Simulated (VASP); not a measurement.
# NaTiO3 (Pm-3m) in VASP: notebook

Runs on NaTiO3. Level: r2SCAN. Tasks: single point.

Everything below comes from runs of VASP 6.6.1. Logs are shortened: lines on timing, memory, paths and dates and some standing lists are left out, and cuts for length are marked.

## Step 1: The cell of the first run

Symmetry: Pm-3m, No. 221, cubic system. Conventional cell: a = 3.991 Å, b = 3.991 Å, c = 3.991 Å, α = 90.00°, β = 90.00°, γ = 90.00°. Within 3.7 Å of Na (site symmetry m-3m) lie 12 O at 2.82 Å and 8 Ti at 3.46 Å. Ti (site symmetry m-3m) has 6 O at 2.00 Å within 2.6 Å. Within 2.6 Å of O (site symmetry 4/mmm) lie 2 Ti at 2.00 Å.

## Step 2: Single point, r2SCAN

Input file POSCAR:

```
NaTiO3
1.0
    3.9913417886      0.0000000000      0.0000000000
    0.0000000000      3.9913417886      0.0000000000
    0.0000000000      0.0000000000      3.9913417886
Na Ti O
1 1 3
Direct
    0.0000000000      0.0000000000      0.0000000000
    0.5000000000      0.5000000000      0.5000000000
    0.5000000000      0.5000000000      0.0000000000
    0.5000000000      0.0000000000      0.5000000000
    0.0000000000      0.5000000000      0.5000000000
```

Input file INCAR.step1:

```
PREC = Accurate ; ENCUT = 660
ISMEAR = 0 ; SIGMA = 0.1
LREAL = False ; LASPH = True
NELM = 120 ; NBANDS = 26
GGA = PE ; ALGO = Normal
EDIFF = 1E-5 ; LWAVE = True
LCHARG = False ; GGA_COMPAT = False
```

Input file INCAR.step2:

```
PREC = Accurate ; ENCUT = 660
EDIFF = 1E-6 ; ISMEAR = 0
SIGMA = 0.1 ; LREAL = False
LASPH = True ; NELM = 120
ALGO = Normal ; ISIF = 2
LWAVE = False ; LCHARG = False
METAGGA = R2SCAN ; LMIXTAU = True
NBANDS = 26 ; ISTART = 1
GGA_COMPAT = False
```

Input file KPOINTS:

```
Automatic mesh
0
Gamma
  6 6 6
```

Potentials or basis: VASP PAW PBE potentials, release 64 (Na_pv, Ti_sv, O).

Started as:

```console
$ cat potpaw_PBE.64/Na_pv/POTCAR potpaw_PBE.64/Ti_sv/POTCAR potpaw_PBE.64/O/POTCAR > POTCAR
$ cp INCAR.step1 INCAR
$ mpirun -np 1 vasp_std > vasp.out
$ cp INCAR.step2 INCAR
$ mpirun -np 1 vasp_std > vasp.out
```

OUTCAR:

```text
PREC = Accurate
   ENCUT = 660
   EDIFF = 1E-6
   ISMEAR = 0
   LREAL = False
   LASPH = True
   NELM = 120
   ISIF = 2
   METAGGA = R2SCAN
   ISTART = 1

 ion  position               nearest neighbor table
   1  0.000  0.000  0.000-
   2  0.500  0.500  0.500-   3 2.00   4 2.00   5 2.00   3 2.00   4 2.00   5 2.00
   3  0.500  0.500  0.000-   2 2.00   2 2.00
   4  0.500  0.000  0.500-   2 2.00   2 2.00
   5  0.000  0.500  0.500-   2 2.00   2 2.00

  LATTYP: Found a simple cubic cell.
 ALAT       =     3.9913417886

  Lattice vectors:

 A1 = (   3.9913417886,   0.0000000000,   0.0000000000)
 A2 = (   0.0000000000,   3.9913417886,   0.0000000000)
 A3 = (   0.0000000000,   0.0000000000,   3.9913417886)

Analysis of symmetry for initial positions (statically):
=====================================================================
 Subroutine PRICEL returns:
 Original cell was already a primitive cell.

 Routine SETGRP: Setting up the symmetry group for a
 simple cubic supercell.

 Subroutine GETGRP returns: Found 48 space group operations
 (whereof 48 operations were pure point group operations)
 out of a pool of 48 trial point group operations.

The static configuration has the point symmetry O_h .

Analysis of symmetry for dynamics (positions and initial velocities):
=====================================================================
 Subroutine PRICEL returns:
 Original cell was already a primitive cell.

 Routine SETGRP: Setting up the symmetry group for a
 simple cubic supercell.

 Subroutine GETGRP returns: Found 48 space group operations
 (whereof 48 operations were pure point group operations)
 out of a pool of 48 trial point group operations.

The dynamic configuration has the point symmetry O_h .

 Subroutine INISYM returns: Found 48 space group operations
 (whereof 48 operations are pure point group operations),
 and found     1 'primitive' translations

----------------------------------------------------------------------------------------

                                     Primitive cell

  volume of cell :      63.5853

  direct lattice vectors                    reciprocal lattice vectors
[... 84 lines left out ...]
   LSORBIT =      F    spin-orbit coupling
   LASPH  =      T    aspherical Exc in radial PAW
   ENCUT  =  660.0 eV  48.51 Ry    6.96 a.u.   8.36  8.36  8.36*2*pi/ulx,y,z
   NELM   =    120;   NELMIN=  2; NELMDL=  0     # of ELM steps
   EDIFF  = 0.1E-05   stopping-criterion for ELM
   LREAL  =      F    real-space projection
   EDIFFG = 0.1E-04   stopping-criterion for IOM
   NSW    =      0    number of steps for IOM
   IBRION =     -1    ionic relax: 0-MD 1-quasi-New 2-CG
   NFREE  =      0    steps in history (QN), initial steepest desc. (CG)
   ISIF   =      2    stress and relaxation
   ISYM   =      2    0-nonsym 1-usesym 2-fastsym
   POTIM  = 0.5000    time-step for ionic-motion
   TEBEG  =    0.0;   TEEND  =   0.0 temperature during run
   PSTRESS=    0.0 pullay stress
   NELECT =      37.0000    total number of electrons
   NUPDOWN=      -1.0000    fix difference up-down
   EMIN   =  10.00;   EMAX   =-10.00  energy-range for DOS
   EFERMI =   0.00;   METHOD = LEGACY
   ISMEAR =     0;   SIGMA  =   0.10  broadening in eV -4-tet -1-fermi 0-gaus
   EFERMI_NEDOS =   21; number of points for ismear=-14 and -15
   IALGO  =     38    algorithm
   IMIX   =      4    mixing-type and parameters
     AMIX     =   0.40;   BMIX     =  1.00
     AMIX_MAG =   1.60;   BMIX_MAG =  1.00
  volume/ion in A,a.u.               =      12.72        85.82
  Fermi-wavevector in a.u.,A,eV,Ry     =   1.366752  2.582787 25.415845  1.868012
  Thomas-Fermi vector in A             =   2.492865
   LORBIT       =      0    0 simple, 1 ext, 2 COOP (PROOUT), +10 PAW based schemes
   METAGGA = R2SCAN    functional components
   LHFCALC =     F    Hartree Fock is set to
   AEXX    =    0.0000 exact exchange contribution
   IVDW    =     0    specifies the selected vdW correction
   LEPSILON=     F    determine dielectric tensor
   LRPA    =     F    only Hartree local field effects (RPA)
 non-spin polarized calculation
 Gauss-broadening in eV      SIGMA  =   0.10
  energy-cutoff  :      660.00
  volume of cell :       63.59
 maximum number of plane-waves:      2470
 NGX is ok and might be reduce to    36
   NGX = 17   NGY = 17   NGZ = 17

 number of electron      36.9999990 magnetization

 Free energy of the ion-electron system (eV)
  ---------------------------------------------------
  ext. energy  EPLUGINS =         0.00000000
  ---------------------------------------------------
  free energy    TOTEN  =       -46.37257457 eV

  energy without entropy =      -46.35112776  energy(sigma->0) =      -46.36185116

 E-fermi :   1.2191     XC(G=0): -10.5447

 val. band max:        1.2076714463   @ k =   0.3333   0.3333   0.1667
 cond. band min:       1.2444130446   @ k =   0.5000   0.3333   0.3333
 fundamental gap:      0.0367415983
 Fermi energy:         1.2191124168

 k-point     1 :       0.0000    0.0000    0.0000
  band No.  band energies     occupation
      1     -57.4814      2.00000
      2     -32.6190      2.00000
      3     -32.6190      2.00000
      4     -32.6190      2.00000
      5     -20.9964      2.00000
      6     -20.9964      2.00000
[... 569 lines left out ...]
     25      10.2811      0.00000
     26      14.2688      0.00000

------------------------ aborting loop because EDIFF is reached ----------------------------------------

  FORCE on cell =-STRESS in cart. coord.  units (eV):
  Direction    XX          YY          ZZ          XY          YZ          ZX
  --------------------------------------------------------------------------------------
  -------------------------------------------------------------------------------------
  Total       -5.4888203     -5.4888203     -5.4888203     -0.0000000      0.0000000     -0.0000000
  in kB     -138.3033948   -138.3033948   -138.3033948     -0.0000000      0.0000000     -0.0000000
  external PRESSURE =    -138.3033948 kB  Pullay stress =       0.0000000 kB

 VOLUME and BASIS-vectors are now :
 -----------------------------------------------------------------------------
  energy-cutoff  :      660.00
  volume of cell :       63.59
      direct lattice vectors                 reciprocal lattice vectors
     3.991341789  0.000000000  0.000000000     0.250542312  0.000000000  0.000000000
     0.000000000  3.991341789  0.000000000     0.000000000  0.250542312  0.000000000
     0.000000000  0.000000000  3.991341789     0.000000000  0.000000000  0.250542312

 POSITION                                       TOTAL-FORCE (eV/Angst)
 -----------------------------------------------------------------------------------
      0.00000      0.00000      0.00000         0.000000      0.000000      0.000000
      1.99567      1.99567      1.99567         0.000000      0.000000      0.000000
      1.99567      1.99567      0.00000         0.000000      0.000000      0.000000
      1.99567      0.00000      1.99567         0.000000      0.000000      0.000000
      0.00000      1.99567      1.99567         0.000000      0.000000      0.000000
 -----------------------------------------------------------------------------------
    total drift:                                0.000000      0.000000      0.000000

  FREE ENERGIE OF THE ION-ELECTRON SYSTEM (eV)
  ---------------------------------------------------
  free  energy   TOTEN  =       -46.3725745683 eV

  energy  without entropy=      -46.3511277601  energy(sigma->0) =      -46.36185116
```

OUTCAR.step1:

```text
PREC = Accurate
   ENCUT = 660
   ISMEAR = 0
   LREAL = False
   LASPH = True
[... 805 lines left out ...]
      1.99567      1.99567      1.99567         0.000000      0.000000      0.000000
      1.99567      1.99567      0.00000         0.000000      0.000000      0.000000
      1.99567      0.00000      1.99567         0.000000      0.000000      0.000000
      0.00000      1.99567      1.99567         0.000000      0.000000      0.000000
 -----------------------------------------------------------------------------------
    total drift:                                0.000000      0.000000      0.000000

  FREE ENERGIE OF THE ION-ELECTRON SYSTEM (eV)
  ---------------------------------------------------
  free  energy   TOTEN  =       -35.1134053097 eV

  energy  without entropy=      -35.0913033673  energy(sigma->0) =      -35.10235434
```

OSZICAR.step1:

```text
N       E                     dE             d eps       ncg     rms          rms(c)
DAV:   1     0.501819833202E+03    0.50182E+03   -0.21640E+04  1072   0.192E+03
DAV:   2     0.295297707641E+02   -0.47229E+03   -0.45156E+03  1090   0.526E+02
DAV:   3    -0.396375880814E+02   -0.69167E+02   -0.68088E+02  1496   0.184E+02
DAV:   4    -0.436241285676E+02   -0.39865E+01   -0.38943E+01  1400   0.407E+01
DAV:   5    -0.437677293656E+02   -0.14360E+00   -0.14356E+00  1486   0.598E+00    0.206E+01
DAV:   6    -0.354189389816E+02    0.83488E+01   -0.30914E+01  1352   0.597E+01    0.767E+00
DAV:   7    -0.352556040370E+02    0.16333E+00   -0.52497E+00  1228   0.217E+01    0.602E+00
DAV:   8    -0.351300214704E+02    0.12558E+00   -0.33456E-01  1120   0.604E+00    0.325E+00
DAV:   9    -0.351706443565E+02   -0.40623E-01   -0.35725E-01  1356   0.655E+00    0.211E+00
DAV:  10    -0.351252102138E+02    0.45434E-01   -0.78130E-02  1256   0.320E+00    0.105E+00
DAV:  11    -0.351137496245E+02    0.11461E-01   -0.36156E-02  1200   0.232E+00    0.194E-01
DAV:  12    -0.351135436357E+02    0.20599E-03   -0.28359E-03  1244   0.514E-01    0.142E-01
DAV:  13    -0.351134594566E+02    0.84179E-04   -0.79818E-04  1166   0.343E-01    0.730E-02
DAV:  14    -0.351134064792E+02    0.52977E-04   -0.42522E-04  1222   0.172E-01    0.291E-02
DAV:  15    -0.351134053097E+02    0.11695E-05   -0.10596E-05   780   0.325E-02
   1 F= -.35113405E+02 E0= -.35102354E+02  d E =-.221019E-01
```

It used 140 s of CPU time on 1 thread of Intel(R) Xeon(R) Processor (Emerald Rapids), with other jobs on the host.

Results:

```yaml
Free_energy: -46.3726 eV
Pressure: -13.8 GPa
Band_gap_on_the_k_mesh: zero (an odd number of electrons rules out a gap without spin polarisation)
```

Levels at points of the mesh, in eV from the Fermi level:
| k point | band 17 | band 18 | band 19 | band 20 | band 21 | band 22 |
| --- | --- | --- | --- | --- | --- | --- |
| (0.00, 0.00, 0.00) | -0.29 | -0.29 | -0.29 | 2.68 | 2.68 | 2.68 |
| (0.50, 0.00, 0.00) | -0.97 | -0.41 | -0.41 | 2.72 | 4.15 | 4.15 |
| (0.50, 0.50, 0.00) | -1.39 | -1.39 | 0.31 | 4.16 | 4.16 | 4.72 |
| (0.50, 0.50, 0.50) | 0.32 | 0.32 | 0.32 | 4.74 | 4.74 | 4.74 |

Caveat: the cell stands under tension; the PAW data sets were made with another functional, which shifts forces and pressure a little; an odd number of electrons without spin polarisation forces a metal; a magnetic or distorted state may lie lower; semilocal functionals often make such compounds metallic where correlation or magnetic order opens a gap, which also shifts bond lengths.

## Step 3: Single point, r2SCAN

This run uses another cell than the first one, of 11.65 Å³/atom.

Edit POSCAR of step 2 so:

```diff
@@ -2,5 +2,5 @@
 1.0
-    3.9913417886      0.0000000000      0.0000000000
-    0.0000000000      3.9913417886      0.0000000000
-    0.0000000000      0.0000000000      3.9913417886
+    3.8761420565      0.0000000000      0.0000000000
+    0.0000000000      3.8761420565      0.0000000000
+    0.0000000000      0.0000000000      3.8761420565
 Na Ti O
```

Input file INCAR.step1:

```
SYSTEM = NaTiO3
PREC     = Accurate       ! precision mode
ENCUT    = 660            ! plane-wave cutoff, eV
ISMEAR   = 0              ! smearing method
SIGMA    = 0.1            ! smearing width, eV
LREAL    = .False.        ! projectors in reciprocal space
LASPH    = .True.         ! aspherical terms in the spheres
NELM     = 120            ! most SCF steps
NBANDS   = 26             ! bands
GGA      = PE             ! functional
ALGO     = Normal         ! electronic algorithm
EDIFF    = 1E-5           ! SCF threshold, eV
LWAVE    = .True.         ! write WAVECAR
LCHARG   = .False.        ! write CHGCAR
GGA_COMPAT= .False.
```

Input file INCAR.step2:

```
SYSTEM = NaTiO3
PREC     = Accurate       ! precision mode
ENCUT    = 660            ! plane-wave cutoff, eV
EDIFF    = 1E-6           ! SCF threshold, eV
ISMEAR   = 0              ! smearing method
SIGMA    = 0.1            ! smearing width, eV
LREAL    = .False.        ! projectors in reciprocal space
LASPH    = .True.         ! aspherical terms in the spheres
NELM     = 120            ! most SCF steps
ALGO     = Normal         ! electronic algorithm
ISIF     = 2              ! what is computed and relaxed
LWAVE    = .False.        ! write WAVECAR
LCHARG   = .False.        ! write CHGCAR
METAGGA  = R2SCAN         ! meta-GGA
LMIXTAU  = .True.       
NBANDS   = 26             ! bands
ISTART   = 1            
GGA_COMPAT= .False.
```

Input file KPOINTS:

```
regular mesh
0
Gamma
  6 6 6
  0 0 0
```

Potentials or basis: VASP PAW PBE potentials, release 64 (Na_pv, Ti_sv, O).

Started as:

```console
$ cat potpaw_PBE.64/Na_pv/POTCAR potpaw_PBE.64/Ti_sv/POTCAR potpaw_PBE.64/O/POTCAR > POTCAR
$ cp INCAR.step1 INCAR
$ mpirun -np 1 vasp_std > vasp.out
$ cp INCAR.step2 INCAR
$ mpirun -np 1 vasp_std > vasp.out
```

Run time: 1.7 min. Hardware: 1 thread of Intel Xeon (Emerald Rapids), shared host; peak memory 0.21 GiB.

The run converged. Its results:

```yaml
Free_energy: -46.6501 eV
Pressure: -2.4 GPa
Band_gap_on_the_k_mesh: zero (an odd number of electrons rules out a gap without spin polarisation)
```

Levels at points of the mesh, in eV from the Fermi level:
```csv
k point,band 15,band 16,band 17,band 18,band 19,band 20,band 21,band 22,band 23,band 24
"(0.00, 0.00, 0.00)",-0.74,-0.74,-0.25,-0.25,-0.25,2.96,2.96,2.96,5.11,5.11
"(0.50, 0.00, 0.00)",-2.10,-2.10,-1.12,-0.40,-0.40,3.01,4.67,4.67,5.11,7.44
"(0.50, 0.50, 0.00)",-2.08,-1.55,-1.55,-1.52,0.35,4.68,4.68,5.33,6.20,9.31
"(0.50, 0.50, 0.50)",-3.96,-3.96,0.37,0.37,0.37,5.35,5.35,5.35,9.31,9.31
```

Caveat: the PAW data sets were made with another functional, which shifts forces and pressure a little; an odd number of electrons without spin polarisation forces a metal; a magnetic or distorted state may lie lower; semilocal functionals often make such compounds metallic where correlation or magnetic order opens a gap, which also shifts bond lengths.

The gap in the log of VASP goes by the Fermi energy; the results here count the filled bands.